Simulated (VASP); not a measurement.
# MgGa15N15 (a cell with a defect) in VASP: further runs, part 3 of 3

VASP 6.6.1.

## 5. Single point, PBE

File INCAR:

```
PREC     = Accurate       # precision mode
ENCUT    = 520            # plane-wave cutoff, eV
EDIFF    = 1E-6           # SCF threshold, eV
ISMEAR   = 0              # smearing method
SIGMA    = 0.01           # smearing width, eV
LREAL    = Auto         
LASPH    = True           # aspherical terms in the spheres
NELM     = 100            # most SCF steps
ALGO     = Normal         # electronic algorithm
ISIF     = 2              # what is computed and relaxed
LWAVE    = False          # write WAVECAR
LCHARG   = True           # write CHGCAR
GGA      = PE             # functional
LELF     = True           # ELF
LVHAR    = True         
NELECT   = 270.0        
NBANDS   = 157            # bands
```

File KPOINTS:

```
Automatic mesh
0
Gamma
  1 1 1
  0.25 0.25 0.25
```

File POSCAR:

```
MgGa15N15
1.0
    6.4372426918      0.0000000000      0.0000000000
   -3.2186213459      5.5748157015      0.0000000000
    0.0000000000      0.0000000000     10.4870679887
Ga N Mg
15 15 1
Direct
    0.3366000318      0.1671135678      0.2044621871
    0.1326860221      0.3528080938      0.5124649941
    0.3385280520      0.1686544848      0.7539971970
    0.1637881852      0.3386962789      0.9957075926
    0.3388919493      0.6685354406      0.2476709775
    0.1359364718      0.7835155677      0.5127689766
    0.3424341083      0.6700169405      0.7528561256
    0.1632840614      0.8295163057      0.9952502095
    0.8365592742      0.1636126942      0.2480366229
    0.8278397661      0.1638317735      0.7531361297
    0.6729520719      0.3397813961      0.9959941690
    0.8367391077      0.6734985235      0.2483972936
    0.6730498334      0.8392324954      0.5042584254
    0.8286755681      0.6636783812      0.7532292806
    0.6667976313      0.8362742639      1.0007010602
    0.1687226397      0.3371328876      0.1887002431
    0.3330290055      0.1687594112      0.9435805935
    0.1675380603      0.3323587295      0.6907523000
    0.3388777806      0.6693924469      0.4390567317
    0.1672762912      0.8291853900      0.1886011158
    0.3350598994      0.6697073560      0.9384616243
    0.1689412555      0.8348975494      0.6913544266
    0.8351913934      0.1609588566      0.4348668020
    0.6752673012      0.3386163754      0.1915439696
    0.8328447175      0.1678905530      0.9399692772
    0.6650577634      0.3326343137      0.6927838671
    0.8414080709      0.6854329529      0.4345535609
    0.6677502568      0.8343137948      0.1883418010
    0.8328033881      0.6706106113      0.9399211780
    0.6698939867      0.8348353750      0.6897174436
    0.6766059331      0.3429543438      0.5018762689
```

Potentials or basis: VASP PAW PBE potentials, release 64 (Ga_d, N, Mg).

On the command line:

```bash
$ cat potpaw_PBE.64/Ga_d/POTCAR potpaw_PBE.64/N/POTCAR potpaw_PBE.64/Mg/POTCAR > POTCAR
$ mpirun -np 1 vasp_std > vasp.out
```

OUTCAR:

```text
PREC = Accurate
   ENCUT = 520
   EDIFF = 1E-6
   ISMEAR = 0
   LREAL = Auto
   LASPH = True
   NELM = 100
   ISIF = 2
   GGA = PE
   NELECT = 270.0

 ion  position               nearest neighbor table
   1  0.337  0.167  0.204-  16 1.89  20 1.89  24 1.89  11 2.88   8 2.89   4 2.91
   2  0.133  0.353  0.512-  23 1.87  18 1.90  19 1.95   6 2.76  31 2.91
   3  0.339  0.169  0.754-  26 1.93  22 1.97  18 1.98  17 1.99  31 3.25
   4  0.164  0.339  0.996-  25 1.94  21 1.94  17 1.97  16 2.02   1 2.91
   5  0.339  0.669  0.248-  28 1.94  16 1.95  20 1.95  19 2.01
   6  0.136  0.784  0.513-  27 1.86  22 1.90  19 1.95   2 2.76  31 2.90
   7  0.342  0.670  0.753-  30 1.94  21 1.95  18 1.99  22 1.99
   8  0.163  0.830  0.995-  29 1.93  21 1.94  17 1.97  20 2.03   1 2.89
   9  0.837  0.164  0.248-  28 1.94  16 1.95  23 1.96  24 1.97  31 3.27
  10  0.828  0.164  0.753-  30 1.95  26 1.95  25 1.96  18 2.00  31 3.22
  11  0.673  0.340  0.996-  29 1.94  25 1.94  17 1.97  24 2.05   1 2.88
  12  0.837  0.673  0.248-  28 1.94  20 1.95  27 1.95  24 1.96  31 3.23
  13  0.673  0.839  0.504-  23 1.94  27 1.94  30 1.95  19 1.98  31 3.21  31 3.23
  14  0.829  0.664  0.753-  26 1.95  30 1.96  29 1.96  22 2.00  31 3.19
  15  0.667  0.836  0.001-  25 1.96  29 1.96  21 1.96  28 1.97
  16  0.169  0.337  0.189-   1 1.89   5 1.95   9 1.95   4 2.02
  17  0.333  0.169  0.944-   8 1.97   4 1.97  11 1.97   3 1.99
  18  0.168  0.332  0.691-   2 1.90   3 1.98   7 1.99  10 2.00
  19  0.339  0.669  0.439-   2 1.95   6 1.95  13 1.98   5 2.01
  20  0.167  0.829  0.189-   1 1.89  12 1.95   5 1.95   8 2.03
[... 8 lines left out ...]
  29  0.833  0.671  0.940-   8 1.93  11 1.94  15 1.96  14 1.96
  30  0.670  0.835  0.690-   7 1.94  13 1.95  10 1.95  14 1.96
  31  0.677  0.343  0.502-  26 2.00  23 2.03  27 2.04   6 2.90   2 2.91  14 3.19  13 3.21  10 3.22
                            13 3.23  12 3.23   3 3.25   9 3.27

  LATTYP: Found a hexagonal cell.
 ALAT       =     6.4372426918
 C/A-ratio  =     1.6291242215

  Lattice vectors:

 A1 = (   6.4372426918,   0.0000000000,   0.0000000000)
 A2 = (  -3.2186213459,   5.5748157015,   0.0000000000)
 A3 = (   0.0000000000,   0.0000000000,  10.4870679887)

Analysis of symmetry for initial positions (statically):
[... 190 lines left out ...]
   LHFCALC =     F    Hartree Fock is set to
   AEXX    =    0.0000 exact exchange contribution
   IVDW    =     0    specifies the selected vdW correction
   LEPSILON=     F    determine dielectric tensor
   LRPA    =     F    only Hartree local field effects (RPA)
 non-spin polarized calculation
 Gauss-broadening in eV      SIGMA  =   0.01
  energy-cutoff  :      520.00
  volume of cell :      376.34
 maximum number of plane-waves:     10144
   NGX = 23   NGY = 23   NGZ = 39

 number of electron     270.0000049 magnetization

 Free energy of the ion-electron system (eV)
  ---------------------------------------------------
  ext. energy  EPLUGINS =         0.00000000
  ---------------------------------------------------
  free energy    TOTEN  =      -196.89579501 eV

  energy without entropy =     -196.89579501  energy(sigma->0) =     -196.89579501

 E-fermi :   4.2520     XC(G=0): -11.1865

 val. band max:        4.1885202882   @ k =   0.2500   0.2500   0.2500
 cond. band min:       5.9617311871   @ k =   0.2500   0.2500   0.2500
 fundamental gap:      1.7732108989
 Fermi energy:         4.2519923014

 k-point     1 :       0.2500    0.2500    0.2500
  band No.  band energies     occupation
      1     -10.8422      2.00000
      2     -10.6218      2.00000
      3     -10.5614      2.00000
      4     -10.4779      2.00000
      5     -10.4076      2.00000
      6     -10.3405      2.00000
[... 889 lines left out ...]
    146      10.5809      0.00000
    147      10.6830      0.00000
 [bands above 147 left out]

------------------------ aborting loop because EDIFF is reached ----------------------------------------

  FORCE on cell =-STRESS in cart. coord.  units (eV):
  Direction    XX          YY          ZZ          XY          YZ          ZX
  --------------------------------------------------------------------------------------
  -------------------------------------------------------------------------------------
  Total      -14.4461384    -12.8495987     -9.2367548     -1.2944558     -0.2934710     -0.6495888
  in kB      -61.5003903    -54.7035693    -39.3228979     -5.5107834     -1.2493707     -2.7654425
  external PRESSURE =     -51.8422859 kB  Pullay stress =       0.0000000 kB

 VOLUME and BASIS-vectors are now :
 -----------------------------------------------------------------------------
  energy-cutoff  :      520.00
  volume of cell :      376.34
      direct lattice vectors                 reciprocal lattice vectors
     6.437242692  0.000000000  0.000000000     0.155346015  0.089689064  0.000000000
    -3.218621346  5.574815702  0.000000000     0.000000000  0.179378127  0.000000000
     0.000000000  0.000000000 10.487067989     0.000000000  0.000000000  0.095355537

 POSITION                                       TOTAL-FORCE (eV/Angst)
 -----------------------------------------------------------------------------------
      1.62890      0.93163      2.14421        -0.019965     -0.001163     -0.002765
     -0.28142      1.96684      5.37426        -0.080947     -0.002176      0.010706
      1.63635      0.94022      7.90722        -0.014996      0.058081     -0.006634
     -0.03579      1.88817     10.44205         0.032511     -0.021727     -0.022249
      0.02977      3.72696      2.59734        -0.050706      0.036951      0.006929
     -1.64678      4.36795      5.37744        -0.013569     -0.039546      0.013711
[... 23 lines left out ...]
      1.62525      4.65405      7.23311         0.001123     -0.023559      0.013775
      3.25164      1.91191      5.26321         0.007052      0.023424      0.025415
 -----------------------------------------------------------------------------------
    total drift:                               -0.004512     -0.001658      0.003533

  FREE ENERGIE OF THE ION-ELECTRON SYSTEM (eV)
  ---------------------------------------------------
  free  energy   TOTEN  =      -196.8957950129 eV

  energy  without entropy=     -196.8957950129  energy(sigma->0) =     -196.89579501
```

OSZICAR:

```text
N       E                     dE             d eps       ncg     rms          rms(c)
DAV:   1     0.457738225372E+04    0.45774E+04   -0.10389E+05  1956   0.313E+03
DAV:   2     0.103548282508E+04   -0.35419E+04   -0.33715E+04  1884   0.913E+02
DAV:   3    -0.602272826696E+02   -0.10957E+04   -0.10354E+04  2313   0.313E+02
[... 12 lines left out ...]
DAV:  16    -0.196895789817E+03   -0.11345E-04   -0.36699E-04  2408   0.221E-01    0.309E-02
DAV:  17    -0.196895787955E+03    0.18611E-05   -0.14599E-04  2776   0.112E-01    0.957E-03
DAV:  18    -0.196895792855E+03   -0.48995E-05   -0.74402E-05  2400   0.696E-02    0.454E-03
DAV:  19    -0.196895795157E+03   -0.23016E-05   -0.25620E-05  2688   0.288E-02    0.334E-03
DAV:  20    -0.196895795013E+03    0.14364E-06   -0.17004E-06  1368   0.301E-02
   1 F= -.19689580E+03 E0= -.19689580E+03  d E =-.393277E-20
```

Run time: 23 min. Hardware: 1 thread of AMD EPYC 7R43 (Zen 3), shared host; peak memory 0.52 GiB.

Results:

```
Free energy   : -196.8958 eV
Largest force : 0.159 eV/Å
```

Forces on the atoms (eV/Å):
```
Ga  -0.020 -0.001 -0.003
Ga  -0.081 -0.002  0.011
Ga  -0.015  0.058 -0.007
Ga   0.033 -0.022 -0.022
Ga  -0.051  0.037  0.007
Ga  -0.014 -0.040  0.014
Ga  -0.033  0.036  0.013
Ga   0.075 -0.012  0.008
Ga  -0.031  0.031  0.042
Ga  -0.081  0.033  0.013
Ga   0.058 -0.052 -0.038
Ga  -0.048  0.051 -0.014
Ga   0.012 -0.039  0.003
Ga  -0.075  0.000 -0.023
Ga   0.024 -0.006 -0.007
N   -0.070  0.004  0.045
N   -0.005 -0.015 -0.001
N    0.042  0.017 -0.023
N    0.032  0.024 -0.033
N    0.068  0.055 -0.016
N    0.010 -0.015  0.001
N    0.002 -0.025 -0.051
N    0.145  0.043 -0.049
N   -0.026 -0.075  0.009
N    0.022 -0.005  0.025
N   -0.021 -0.003  0.019
N    0.016 -0.068  0.035
N    0.008  0.000  0.005
N    0.015 -0.010 -0.003
N    0.001 -0.024  0.014
Mg   0.007  0.023  0.025
```

Levels at points of the mesh, in eV from the Fermi level:
| k point | band 132 | band 133 | band 134 | band 135 | band 136 | band 137 | band 138 | band 139 |
| --- | --- | --- | --- | --- | --- | --- | --- | --- |
| (0.25, 0.25, 0.25) | -0.51 | -0.42 | -0.20 | -0.06 | 1.71 | 3.73 | 4.06 | 4.24 |

Caveat: the k points lie up to 1.13 Å⁻¹ apart; the cell carries a net charge on a neutralising background, which shifts energy and pressure; the cell is charged against a uniform background, so pressure and absolute levels hang on convention.

## 6. Single point, PBE, collinear spin

File INCAR:

```
  ALGO = Normal
  EDIFF = 1E-7
  ENCUT = 520
  GGA = PE
  ISIF = 2
  ISMEAR = 0
  ISPIN = 2
  LASPH = True
  LCHARG = False
  LORBIT = 11
  LREAL = Auto
  LWAVE = False
  MAGMOM = 0.01 0.02 0 0 0 0.02 0 0 0 0 0 0 0 0 0 0.02 0 0.03 0.02 0.02 0.01 0.02 0.05 0.01 0.01 0.02 0.1 0 0 0 0.01
  NBANDS = 161
  NELECT = 271.0
  NELM = 150
  NUPDOWN = 1.0
  PREC = Accurate
  SIGMA = 0.01
```

KPOINTS is that of step 5.

File POSCAR:

```
MgGa15N15
1.0
    6.4372426888      0.0000000007      0.0000000000
   -3.2186213488      5.5748157007      0.0000000000
    0.0000000000      0.0000000000     10.4870679900
Ga N Mg
15 15 1
Direct
    0.3344676254      0.1663465036      0.2242520737
    0.1492266386      0.3415214798      0.5059661377
    0.3368664518      0.1683454063      0.7523575369
    0.1646298722      0.3373490094      0.9972097219
    0.3388436473      0.6685654679      0.2494416192
    0.1513327481      0.8092930109      0.5065202590
    0.3390283939      0.6687686615      0.7509565921
    0.1643129548      0.8326282863      0.9971511668
    0.8359589984      0.1636410513      0.2504407578
    0.8292052564      0.1661507396      0.7515141681
    0.6686585511      0.3376102487      0.9976340832
    0.8358787224      0.6718963893      0.2512036856
    0.6751948860      0.8392541318      0.5023145042
    0.8299685768      0.6634659956      0.7516355454
    0.6664060542      0.8361633151      1.0002705485
    0.1684616139      0.3366671690      0.1889061037
    0.3320264559      0.1685018790      0.9422023309
    0.1664046640      0.3327817431      0.6902529307
    0.3400925500      0.6697313852      0.4390512421
    0.1668795260      0.8299490665      0.1892448381
    0.3339373257      0.6694817106      0.9386985804
    0.1679742878      0.8345737033      0.6905906538
    0.8369750074      0.1630914771      0.4358636960
    0.6720161086      0.3365554478      0.1920830192
    0.8327372524      0.1685935806      0.9403004300
    0.6645993122      0.3328841362      0.6935078927
    0.8412631700      0.6813258947      0.4358924899
    0.6678574923      0.8340525339      0.1880864512
    0.8327518481      0.6697624623      0.9402271569
    0.6691561078      0.8348668538      0.6897329800
    0.6675641636      0.3372780398      0.5004365751
```

Potentials or basis: VASP PAW PBE potentials, release 64 (Ga_d, N, Mg).

On the command line:

```bash
$ cat potpaw_PBE.64/Ga_d/POTCAR potpaw_PBE.64/N/POTCAR potpaw_PBE.64/Mg/POTCAR > POTCAR
$ mpirun -np 1 vasp_std > vasp.out
```

Run time: 49 min. Hardware: 1 thread of AMD EPYC 7R43 (Zen 3), shared host; peak memory 0.82 GiB.

The run converged. Its results:

```
Free energy                                           : -191.3833 eV
Largest force                                         : 0.157 eV/Å
Net moment                                            : 1.00 μB per cell
Site moments                                          : Ga +0.04, +0.07, +0.00, -0.00 (each value once); N +0.02, -0.00, +0.04, +0.01, +0.05, +0.00 (each value once); Mg +0.02 μB
Valence electrons inside the program's atomic spheres : Ga 11.79, 11.74, 11.80, 11.81, 11.75, 11.82, 11.83 (each value once); N 3.71, 3.70, 3.69, 3.73, 3.72, 3.74 (each value once); Mg 0.42
```

Forces on the atoms (eV/Å):
```
Ga  -0.020  0.006  0.033
Ga  -0.062  0.019  0.012
Ga  -0.026  0.052  0.006
Ga   0.049 -0.033 -0.008
Ga  -0.060  0.037  0.038
Ga   0.020 -0.038 -0.006
Ga  -0.037  0.043  0.008
Ga   0.064 -0.018  0.009
Ga  -0.054  0.042  0.033
Ga  -0.082  0.025  0.016
Ga   0.055 -0.045  0.008
Ga  -0.057  0.023 -0.063
Ga  -0.040 -0.025  0.003
Ga  -0.069  0.013 -0.010
Ga   0.049 -0.013  0.000
N   -0.061 -0.014  0.046
N   -0.008 -0.013 -0.019
N    0.067  0.022 -0.029
N   -0.021  0.021 -0.010
N    0.069  0.048 -0.017
N   -0.006 -0.016 -0.015
N    0.015 -0.026 -0.042
N    0.150  0.029 -0.036
N    0.008 -0.031 -0.041
N    0.014 -0.007  0.010
N   -0.004 -0.012  0.012
N    0.009 -0.027  0.017
N    0.015 -0.001  0.001
N    0.012  0.004 -0.001
N    0.014 -0.024  0.012
Mg  -0.001 -0.040  0.034
```

Caveat: the k points lie up to 1.13 Å⁻¹ apart; the cell carries a net charge on a neutralising background, which shifts energy and pressure; the cell is charged against a uniform background, so pressure and absolute levels hang on convention; the total moment is fixed, so each spin has its own Fermi level.
